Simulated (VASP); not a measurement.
# Pb2Au (I4/mcm) in VASP: single point with r2SCAN

Aim: the single point of Pb2Au with r2SCAN.

Program: VASP 6.6.1. These are calculated values, not measurements. Logs are shortened: lines on timing, memory, paths and dates and some standing lists are left out, and cuts for length are marked.

### 1 The cell of the first run

It takes space group I4/mcm (No. 140, tetragonal). Conventional cell: a = 7.473 Å, b = 7.473 Å, c = 5.760 Å, α = 90.00°, β = 90.00°, γ = 90.00°. Pb (site symmetry m2m) has 4 Au at 3.15 Å and 11 Pb at 3.39 to 3.97 Å within 4.2 Å. Within 3.8 Å of Au (site symmetry 422) lie 2 Au at 2.88 Å and 8 Pb at 3.15 Å.

### 2 Single point, r2SCAN

The input, POSCAR:

```
Pb2Au
1.0
   -3.7364399000      3.7364399000      2.8798938800
    3.7364399000     -3.7364399000      2.8798938800
    3.7364399000      3.7364399000     -2.8798938800
Pb Au
4 2
Direct
    0.6605433125      0.1605433125      0.8210866250
    0.1605433125      0.3394566875      0.5000000000
    0.3394566875      0.8394566875      0.1789133750
    0.8394566875      0.6605433125      0.5000000000
    0.2500000000      0.2500000000      0.0000000000
    0.7500000000      0.7500000000      0.0000000000
```

The input, INCAR.step1:

```
SYSTEM = Pb2Au
  PREC = Accurate
  ENCUT = 520
  ISMEAR = -1
  SIGMA = 0.1
  LREAL = .False.
  LASPH = .True.
  NELM = 100
  NBANDS = 48
  GGA = PE
  ALGO = Normal
  EDIFF = 1E-4
  LWAVE = .True.
  LCHARG = .False.
```

The input, INCAR.step2:

```
SYSTEM = Pb2Au
  PREC = Accurate
  ENCUT = 520
  EDIFF = 1E-7
  ISMEAR = -1
  SIGMA = 0.1
  LREAL = .False.
  LASPH = .True.
  NELM = 100
  ALGO = Normal
  ISIF = 2
  LWAVE = .False.
  LCHARG = .True.
  METAGGA = R2SCAN
  LMIXTAU = .True.
  LELF = .True.
  LVHAR = .True.
  NBANDS = 48
  ISTART = 1
```

The input, KPOINTS:

```
Automatic mesh
0
Gamma
  8 8 8
  0 0 0
```

Potentials or basis: VASP PAW PBE potentials, release 64 (Pb_d, Au).

Launch:

```bash
$ cat potpaw_PBE.64/Pb_d/POTCAR potpaw_PBE.64/Au/POTCAR > POTCAR
$ cp INCAR.step1 INCAR
$ mpirun -np 1 vasp_std > vasp.out
$ cp INCAR.step2 INCAR
$ mpirun -np 1 vasp_std > vasp.out
```

OUTCAR:

```text
SYSTEM = Pb2Au
   PREC = Accurate
   ENCUT = 520
   EDIFF = 1E-7
   ISMEAR = -1
   LREAL = .False.
   LASPH = .True.
   NELM = 100
   ISIF = 2
   METAGGA = R2SCAN
   ISTART = 1

 ion  position               nearest neighbor table
   1  0.661  0.161  0.821-   5 3.15   6 3.15   5 3.15   6 3.15   3 3.39   3 3.45   3 3.45   4 3.75
                             2 3.75   2 3.75   4 3.75   4 3.97   2 3.97   2 3.97   4 3.97
   2  0.161  0.339  0.500-   6 3.15   5 3.15   5 3.15   6 3.15   4 3.39   4 3.45   4 3.45   3 3.75
                             1 3.75   1 3.75   3 3.75   1 3.97   3 3.97   1 3.97   3 3.97
   3  0.339  0.839  0.179-   5 3.15   6 3.15   5 3.15   6 3.15   1 3.39   1 3.45   1 3.45   2 3.75
                             4 3.75   4 3.75   2 3.75   4 3.97   2 3.97   4 3.97   2 3.97
   4  0.839  0.661  0.500-   5 3.15   6 3.15   6 3.15   5 3.15   2 3.39   2 3.45   2 3.45   3 3.75
                             1 3.75   1 3.75   3 3.75   1 3.97   3 3.97   3 3.97   1 3.97
   5  0.250  0.250  0.000-   6 2.88   6 2.88   4 3.15   2 3.15   4 3.15   2 3.15   1 3.15   3 3.15
                             3 3.15   1 3.15
   6  0.750  0.750  0.000-   5 2.88   5 2.88   2 3.15   4 3.15   2 3.15   4 3.15   3 3.15   1 3.15
                             1 3.15   3 3.15

  LATTYP: Found a body centered tetragonal cell.
 ALAT       =     7.4728798000
 C/A-ratio  =     0.7707587857

  Lattice vectors:

 A1 = (  -3.7364399000,   3.7364399000,   2.8798938800)
 A2 = (   3.7364399000,  -3.7364399000,   2.8798938800)
 A3 = (   3.7364399000,   3.7364399000,  -2.8798938800)

Analysis of symmetry for initial positions (statically):
=====================================================================
 Subroutine PRICEL returns:
 Original cell was already a primitive cell.

 Routine SETGRP: Setting up the symmetry group for a
 body centered tetragonal supercell.

 Subroutine GETGRP returns: Found 16 space group operations
 (whereof  8 operations were pure point group operations)
 out of a pool of 16 trial point group operations.

The static configuration has the point symmetry C_4h.
 The point group associated with its full space group is D_4h.

Analysis of symmetry for dynamics (positions and initial velocities):
=====================================================================
 Subroutine PRICEL returns:
 Original cell was already a primitive cell.

 Routine SETGRP: Setting up the symmetry group for a
 body centered tetragonal supercell.

 Subroutine GETGRP returns: Found 16 space group operations
 (whereof  8 operations were pure point group operations)
 out of a pool of 16 trial point group operations.

The dynamic configuration has the point symmetry C_4h.
 The point group associated with its full space group is D_4h.

 Subroutine INISYM returns: Found 16 space group operations
 (whereof  8 operations are pure point group operations),
 and found     1 'primitive' translations

----------------------------------------------------------------------------------------

                                     Primitive cell

  volume of cell :     160.8246

  direct lattice vectors                    reciprocal lattice vectors
    -3.736439900  3.736439900  2.879893880     0.000000000  0.133817220  0.173617508
     3.736439900 -3.736439900  2.879893880     0.133817220  0.000000000  0.173617508
     3.736439900  3.736439900 -2.879893880     0.133817220  0.133817220  0.000000000

  length of vectors
     6.017952726  6.017952726  6.017952726     0.219203302  0.219203302  0.189246127

  position of ions in fractional coordinates (direct lattice)
     0.660543313  0.160543313  0.821086625
     0.160543313  0.339456687  0.500000000
     0.339456687  0.839456687  0.178913375
     0.839456687  0.660543313  0.500000000
     0.250000000  0.250000000  0.000000000
     0.750000000  0.750000000  0.000000000

  ion indices of the primitive-cell ions
   primitive index   ion index
                 1           1
                 2           2
                 3           3
                 4           4
                 5           5
                 6           6

----------------------------------------------------------------------------------------

 KPOINTS: Automatic mesh

Automatic generation of k-mesh.
 Grid dimensions read from file:
 generate k-points for:    8    8    8

 Generating k-lattice:

  Cartesian coordinates                     Fractional coordinates (reciprocal lattice)
     0.000000000  0.016727152  0.021702189     0.125000000 -0.000000000  0.000000000
     0.016727152  0.000000000  0.021702189    -0.000000000  0.125000000  0.000000000
     0.016727152  0.016727152  0.000000000     0.000000000  0.000000000  0.125000000

  Length of vectors
     0.027400413  0.027400413  0.023655766

  Shift w.r.t. Gamma in fractional coordinates (k-lattice)
     0.000000000  0.000000000  0.000000000

 Subroutine IBZKPT returns following result:
 ===========================================

 Found     59 irreducible k-points:

 Following reciprocal coordinates:
            Coordinates               Weight
  0.000000  0.000000  0.000000      1.000000
  0.125000  0.000000  0.000000      8.000000
  0.250000  0.000000  0.000000      8.000000
  0.375000 -0.000000  0.000000      8.000000
  0.500000  0.000000  0.000000      4.000000
  0.125000  0.125000  0.000000      8.000000
[... 16 lines left out ...]
  0.250000  0.125000  0.125000     16.000000
  0.375000  0.125000  0.125000      8.000000
 [... further k-points ...]
   k-points           NKPTS =     59   k-points in BZ     NKDIM =     59   number of bands    NBANDS=     48
   number of dos      NEDOS =    301   number of ions     NIONS =      6
   total plane-waves  NPLWV = 110592
   dimension x,y,z NGX =    48 NGY =   48 NGZ =   48
   dimension x,y,z NGXF=    96 NGYF=   96 NGZF=   96
   ions per type =               4   2
   NGX,Y,Z   is equivalent  to a cutoff of  13.26, 13.26, 13.26 a.u.
   NGXF,Y,Z  is equivalent  to a cutoff of  26.52, 26.52, 26.52 a.u.
 SYSTEM =  Pb2Au
   PREC   = accura    normal or accurate (medium, high low for compatibility)
   ISTART =      1    job   : 0-new  1-cont  2-samecut
   ICHARG =      0    charge: 1-file 2-atom 10-const
   ISPIN  =      1    spin polarized calculation?
   LNONCOLLINEAR =      F non collinear calculations
   LSORBIT =      F    spin-orbit coupling
   LASPH  =      T    aspherical Exc in radial PAW
   ENCUT  =  520.0 eV  38.22 Ry    6.18 a.u.  11.19 11.19 11.19*2*pi/ulx,y,z
   NELM   =    100;   NELMIN=  2; NELMDL=  0     # of ELM steps
   EDIFF  = 0.1E-06   stopping-criterion for ELM
   LREAL  =      F    real-space projection
   EDIFFG = 0.1E-05   stopping-criterion for IOM
   NSW    =      0    number of steps for IOM
   IBRION =     -1    ionic relax: 0-MD 1-quasi-New 2-CG
   NFREE  =      0    steps in history (QN), initial steepest desc. (CG)
   ISIF   =      2    stress and relaxation
   ISYM   =      2    0-nonsym 1-usesym 2-fastsym
   POTIM  = 0.5000    time-step for ionic-motion
   TEBEG  =    0.0;   TEEND  =   0.0 temperature during run
   PSTRESS=    0.0 pullay stress
   NELECT =      78.0000    total number of electrons
   NUPDOWN=      -1.0000    fix difference up-down
   EMIN   =  10.00;   EMAX   =-10.00  energy-range for DOS
   EFERMI =   0.00;   METHOD = LEGACY
   ISMEAR =    -1;   SIGMA  =   0.10  broadening in eV -4-tet -1-fermi 0-gaus
   EFERMI_NEDOS =   21; number of points for ismear=-14 and -15
   IALGO  =     38    algorithm
   IMIX   =      4    mixing-type and parameters
     AMIX     =   0.40;   BMIX     =  1.00
     AMIX_MAG =   1.60;   BMIX_MAG =  1.00
  volume/ion in A,a.u.               =      26.80       180.88
  Fermi-wavevector in a.u.,A,eV,Ry     =   1.286241  2.430642 22.509680  1.654415
  Thomas-Fermi vector in A             =   2.418327
   LORBIT       =      0    0 simple, 1 ext, 2 COOP (PROOUT), +10 PAW based schemes
   METAGGA = R2SCAN    functional components
   LHFCALC =     F    Hartree Fock is set to
   AEXX    =    0.0000 exact exchange contribution
   IVDW    =     0    specifies the selected vdW correction
   LEPSILON=     F    determine dielectric tensor
   LRPA    =     F    only Hartree local field effects (RPA)
 non-spin polarized calculation
  energy-cutoff  :      520.00
  volume of cell :      160.82
 maximum number of plane-waves:      4352
 NGX is ok and might be reduce to    48
   NGX = 23   NGY = 23   NGZ = 23

 number of electron      77.9999993 magnetization

 Free energy of the ion-electron system (eV)
  ---------------------------------------------------
  ext. energy  EPLUGINS =         0.00000000
  ---------------------------------------------------
  free energy    TOTEN  =      -326.84291895 eV

  energy without entropy =     -326.76984518  energy(sigma->0) =     -326.80638206

 E-fermi :   7.2471     XC(G=0): -11.2916

 val. band max:        7.2322990293   @ k =  -0.3750   0.5000   0.1250
 cond. band min:       7.2678497728   @ k =   0.3750   0.3750   0.0000
 fundamental gap:      0.0355507435
 Fermi energy:         7.2471204842

 k-point     1 :       0.0000    0.0000    0.0000
  band No.  band energies     occupation
      1     -10.4288      2.00000
      2     -10.3974      2.00000
      3     -10.3788      2.00000
      4     -10.3788      2.00000
      5     -10.3705      2.00000
      6     -10.3705      2.00000
[... 40 lines left out ...]
     47      10.9611      0.00000
     48      14.1269      0.00000

 k-point     2 :       0.1250    0.0000    0.0000
  band No.  band energies     occupation
      1     -10.4183      2.00000
      2     -10.4090      2.00000
      3     -10.4044      2.00000
      4     -10.3837      2.00000
      5     -10.3746      2.00000
      6     -10.3667      2.00000
[... 40 lines left out ...]
     47      11.7745      0.00000
     48      13.3271      0.00000

 k-point     3 :       0.2500    0.0000    0.0000
  band No.  band energies     occupation
      1     -10.4321      2.00000
      2     -10.4191      2.00000
      3     -10.3999      2.00000
      4     -10.3873      2.00000
      5     -10.3840      2.00000
      6     -10.3668      2.00000
[... 1060 lines left out ...]
     47      11.8084      0.00000
     48      12.2503      0.00000

 k-point    24 :       0.3750    0.1250    0.1250
  band No.  band energies     occupation
      1     -10.4269      2.00000
      2     -10.4269      2.00000
      3     -10.4067      2.00000
      4     -10.4067      2.00000
      5     -10.3753      2.00000
      6     -10.3753      2.00000
[... 40 lines left out ...]
     47      11.5980      0.00000
     48      11.5980      0.00000

 [... further k-points ...]
[... 5 lines left out ...]
  --------------------------------------------------------------------------------------
  -------------------------------------------------------------------------------------
  Total       -1.2675680     -1.2675680     -1.1880308      0.0000000      0.0000000      0.0000000
  in kB      -12.6278487    -12.6278487    -11.8354784      0.0000000      0.0000000      0.0000000
  external PRESSURE =     -12.3637253 kB  Pullay stress =       0.0000000 kB

 VOLUME and BASIS-vectors are now :
 -----------------------------------------------------------------------------
  energy-cutoff  :      520.00
  volume of cell :      160.82
      direct lattice vectors                 reciprocal lattice vectors
    -3.736439900  3.736439900  2.879893880     0.000000000  0.133817220  0.173617508
     3.736439900 -3.736439900  2.879893880     0.133817220  0.000000000  0.173617508
     3.736439900  3.736439900 -2.879893880     0.133817220  0.133817220  0.000000000

 POSITION                                       TOTAL-FORCE (eV/Angst)
 -----------------------------------------------------------------------------------
      1.19972      4.93616      0.00000        -0.012300     -0.012300      0.000000
      2.53672      1.19972      0.00000         0.012300     -0.012300     -0.000000
      2.53672     -1.19972      2.87989         0.012300      0.012300     -0.000000
      1.19972      2.53672      2.87989        -0.012300      0.012300      0.000000
      0.00000      0.00000      1.43995         0.000000      0.000000      0.000000
      0.00000      0.00000      4.31984         0.000000     -0.000000      0.000000
 -----------------------------------------------------------------------------------
    total drift:                                0.000000      0.000000     -0.000000

  FREE ENERGIE OF THE ION-ELECTRON SYSTEM (eV)
  ---------------------------------------------------
  free  energy   TOTEN  =      -326.8429189469 eV

  energy  without entropy=     -326.7698451785  energy(sigma->0) =     -326.80638206
```

It took 29 min on 1 thread of Intel Xeon Platinum 8259CL at 2.50GHz (Skylake/Cascade Lake), shared host; peak memory 0.59 GiB.

Results:

| Item | Value |
| --- | --- |
| Free energy | -326.8429 eV |
| Pressure | -1.2 GPa |
| Largest force | 0.017 eV/Å |
| Band gap on the k mesh | zero (bands 39 and 40 overlap by 2.67 eV) |

Forces on the atoms (eV/Å):
```
Pb  -0.012 -0.012  0.000
Pb   0.012 -0.012  0.000
Pb   0.012  0.012  0.000
Pb  -0.012  0.012  0.000
Au   0.000  0.000  0.000
Au   0.000  0.000  0.000
```

Levels at points of the mesh, in eV from the Fermi level:
| k point | band 35 | band 36 | band 37 | band 38 | band 39 | band 40 | band 41 | band 42 | band 43 | band 44 |
| --- | --- | --- | --- | --- | --- | --- | --- | --- | --- | --- |
| (0.00, 0.00, 0.00) | -3.04 | -1.55 | -1.55 | -1.45 | -1.45 | -1.23 | -1.01 | 0.26 | 1.28 | 1.69 |
| (0.50, 0.00, 0.00) | -3.46 | -3.46 | -1.32 | -1.32 | 0.34 | 0.34 | 1.77 | 1.77 | 3.48 | 3.48 |
| (0.50, 0.50, 0.00) | -2.67 | -2.50 | -1.82 | -1.79 | -0.79 | -0.60 | 1.41 | 2.93 | 3.60 | 3.70 |
| (0.50, 0.50, 0.50) | -3.49 | -1.60 | -0.87 | 1.14 | 1.44 | 1.44 | 1.84 | 2.48 | 2.48 | 3.29 |

Caveat: the PAW data sets were made with another functional, which shifts forces and pressure a little; spin-orbit coupling is left out, which moves the levels of the heavy elements.

The gap in the log of VASP goes by the Fermi energy; the results here count the filled bands.